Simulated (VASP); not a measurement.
# Si: forms and solvers of the BSE on one G0W0 step

Si, Fd-3m (no. 227), 2 atoms in the cell. PBE, G0W0 and BSE; PAW potentials Si_GW (PBE set).

GW step before the BSE: G0W0.

## Input

INCAR.step1:
```
PREC = Accurate
ENCUT = 250
ISMEAR = 0
SIGMA = 0.02
EDIFF = 1E-8
LASPH = True
KPAR = 4
LWAVE = True
LCHARG = False
```

INCAR.step2:
```
PREC = Accurate
ENCUT = 250
ISMEAR = 0
SIGMA = 0.02
EDIFF = 1E-7
LASPH = True
KPAR = 4
LWAVE = True
LCHARG = False
ALGO = Exact
NELM = 1
LOPTICS = True
ISTART = 1
NBANDS = 64
NEDOS = 2000
```

INCAR.step3:
```
PREC = Accurate
ENCUT = 250
ISMEAR = 0
SIGMA = 0.02
LASPH = True
KPAR = 4
LWAVE = True
LCHARG = False
ALGO = EVGW0
NELMGW = 1
ISTART = 1
NBANDS = 64
ENCUTGW = 120
NOMEGA = 48
NBANDSGW = 20
PRECFOCK = Fast
```

INCAR.step4:
```
PREC = Accurate
ENCUT = 250
ISMEAR = 0
SIGMA = 0.02
LASPH = True
KPAR = 4
LWAVE = False
LCHARG = False
ALGO = BSE
NBANDS = 64
NBANDSO = 4
NBANDSV = 4
IBSE = 2
NBSEEIG = 4
ENCUTGW = 120
PRECFOCK = Fast
ANTIRES = 0
OMEGAMAX = 25
CSHIFT = 0.15
NOMEGA = 1000
ISTART = 1
```

INCAR.step5, as INCAR.step4 but for:
```
- ANTIRES = 0
+ ANTIRES = 1
```

INCAR.step6 changes the same tag again: ANTIRES = 2.

INCAR.step7, as INCAR.step6 but for:
```
- ANTIRES = 2
+ ANTIRES = 0
+ LHARTREE = False
+ LADDER = False
```

INCAR.step8, as INCAR.step7 but for:
```
- ANTIRES = 0
- LHARTREE = False
+ ANTIRES = 2
```

INCAR.step9, as INCAR.step8 but for:
```
- ANTIRES = 2
- LADDER = False
+ ANTIRES = 0
+ LTRIPLET = True
```

INCAR.step10, as INCAR.step9 but for:
```
- IBSE = 2
- LTRIPLET = True
+ IBSE = 3
+ BSEPREC = High
```

INCAR.step11, as INCAR.step10 but for:
```
- IBSE = 3
- BSEPREC = High
+ IBSE = 1
```

INCAR.step12, as INCAR.step11 but for:
```
- IBSE = 1
+ IBSE = 2
+ SCISSOR = 0.3
```

INCAR.step13, as INCAR.step12 but for:
```
- NBANDSO = 4
- NBANDSV = 4
- SCISSOR = 0.3
+ NBANDSO = 1
+ NBANDSV = 1
```

INCAR.step14, as INCAR.step13 but for:
```
- NBANDSO = 1
- NBANDSV = 1
- IBSE = 2
- NBSEEIG = 4
+ NBANDSO = 4
+ NBANDSV = 4
+ IBSE = 0
+ NBSEEIG = 3
+ BSEHOLE = 0.54 0.53 0.52
```

KPOINTS:
```
k-points
0
Gamma
  4 4 4
```

POSCAR:
```
Si
1.0
    0.0000000000      2.7218511865      2.7218511865
    2.7218511865      0.0000000000      2.7218511865
    2.7218511865      2.7218511865      0.0000000000
Si
2
Direct
    0.5000000000      0.5000000000      0.5000000000
    0.7500000000      0.7500000000      0.7500000000
```

Commands (each step's output is kept before the next begins):
```
cat potpaw_PBE.64/Si_GW/POTCAR > POTCAR
cp INCAR.step1 INCAR
mpirun -np 4 vasp_std > vasp.out
cp INCAR.step2 INCAR
mpirun -np 4 vasp_std > vasp.out
cp INCAR.step3 INCAR
mpirun -np 4 vasp_std > vasp.out
cp INCAR.step4 INCAR
mpirun -np 4 vasp_std > vasp.out
cp INCAR.step5 INCAR
mpirun -np 4 vasp_std > vasp.out
cp INCAR.step6 INCAR
mpirun -np 4 vasp_std > vasp.out
cp INCAR.step7 INCAR
mpirun -np 4 vasp_std > vasp.out
cp INCAR.step8 INCAR
mpirun -np 4 vasp_std > vasp.out
cp INCAR.step9 INCAR
mpirun -np 4 vasp_std > vasp.out
cp INCAR.step10 INCAR
mpirun -np 4 vasp_std > vasp.out
cp INCAR.step11 INCAR
mpirun -np 4 vasp_std > vasp.out
cp INCAR.step12 INCAR
mpirun -np 4 vasp_std > vasp.out
cp INCAR.step13 INCAR
mpirun -np 4 vasp_std > vasp.out
cp INCAR.step14 INCAR
mpirun -np 4 vasp_std > vasp.out
rm WFULL*.tmp
cp INCAR.step4 INCAR
mpirun -np 4 vasp_std > vasp.out
```

## Result

- Quasiparticle gap on the mesh (eV): 1.14
- Kohn-Sham gap on the mesh (eV): 0.71

One ground state, settings moved in the last step alone:

| Settings | ε at zero frequency | Main peak (eV) | First excitation (eV) | First bright (eV) | Binding (eV) | Time (s) |
|---|---|---|---|---|---|---|
| BSE, Tamm-Dancoff | 23.09 | 3.06 | 3.002 | 3.002 | 0.158 | 3 |
| BSE, ANTIRES 1 | 22.21 | 3.14 | 3.014 | 3.023 | 0.145 | 4 |
| BSE, ANTIRES 2 | 22.21 | 3.06 | 3.001 | 3.001 | 0.158 | 4 |
| independent quasiparticles | 20.45 | 4.29 | 3.159 | 3.159 | 0.000 | 2 |
| RPA on quasiparticles, ANTIRES 2 | 18.77 | 4.36 | 3.167 | 3.167 | -0.008 | 3 |
| triplet | – | – | 2.951 | – | 0.208 | 2 |
| Lanczos (IBSE 3) | 23.09 | 3.06 | – | – | – | 2 |
| time evolution (IBSE 1) | 23.06 | 3.06 | – | – | – | 5 |
| scissor of 0.3 eV on top | 21.31 | 3.36 | 3.302 | 3.302 | 0.158 | 3 |
| one valence and one conduction band | 12.66 | 4.06 | 3.020 | 3.020 | 0.139 | 1 |
| old driver (IBSE 0) with the exciton's density | – | – | – | – | – | no result |
| diagonal screening alone | 23.13 | 3.05 | 3.003 | 3.003 | 0.157 | 2 |

Make-up of the lowest excitation, one of 3 of equal energy, so its shares depend on the choice among them:

| k point | From band | To band | Share |
|---|---|---|---|
| 0.000 0.000 0.000 | 3 | 5 | 0.23 |
| 0.000 0.000 0.000 | 2 | 6 | 0.19 |
| 0.000 0.000 0.000 | 2 | 7 | 0.17 |
| 0.000 0.000 0.000 | 4 | 5 | 0.15 |
| 0.000 0.000 0.000 | 4 | 6 | 0.07 |
| 0.000 0.000 0.000 | 3 | 7 | 0.06 |

Limits: The 4×4×4 mesh is coarse for a spectrum: peaks stand apart that a denser mesh merges, and ε at zero frequency can be far too high in small-gap crystals; the k mesh sets how far the pair can spread, so a weakly bound exciton's binding is too large on it; bands, mesh and cutoff of the G0W0 step are small, so absolute energies aren't converged.

VASP 6.6.1 took 48 s on 4 cores (Intel Xeon Platinum 8488C (Sapphire Rapids)), a shared host.
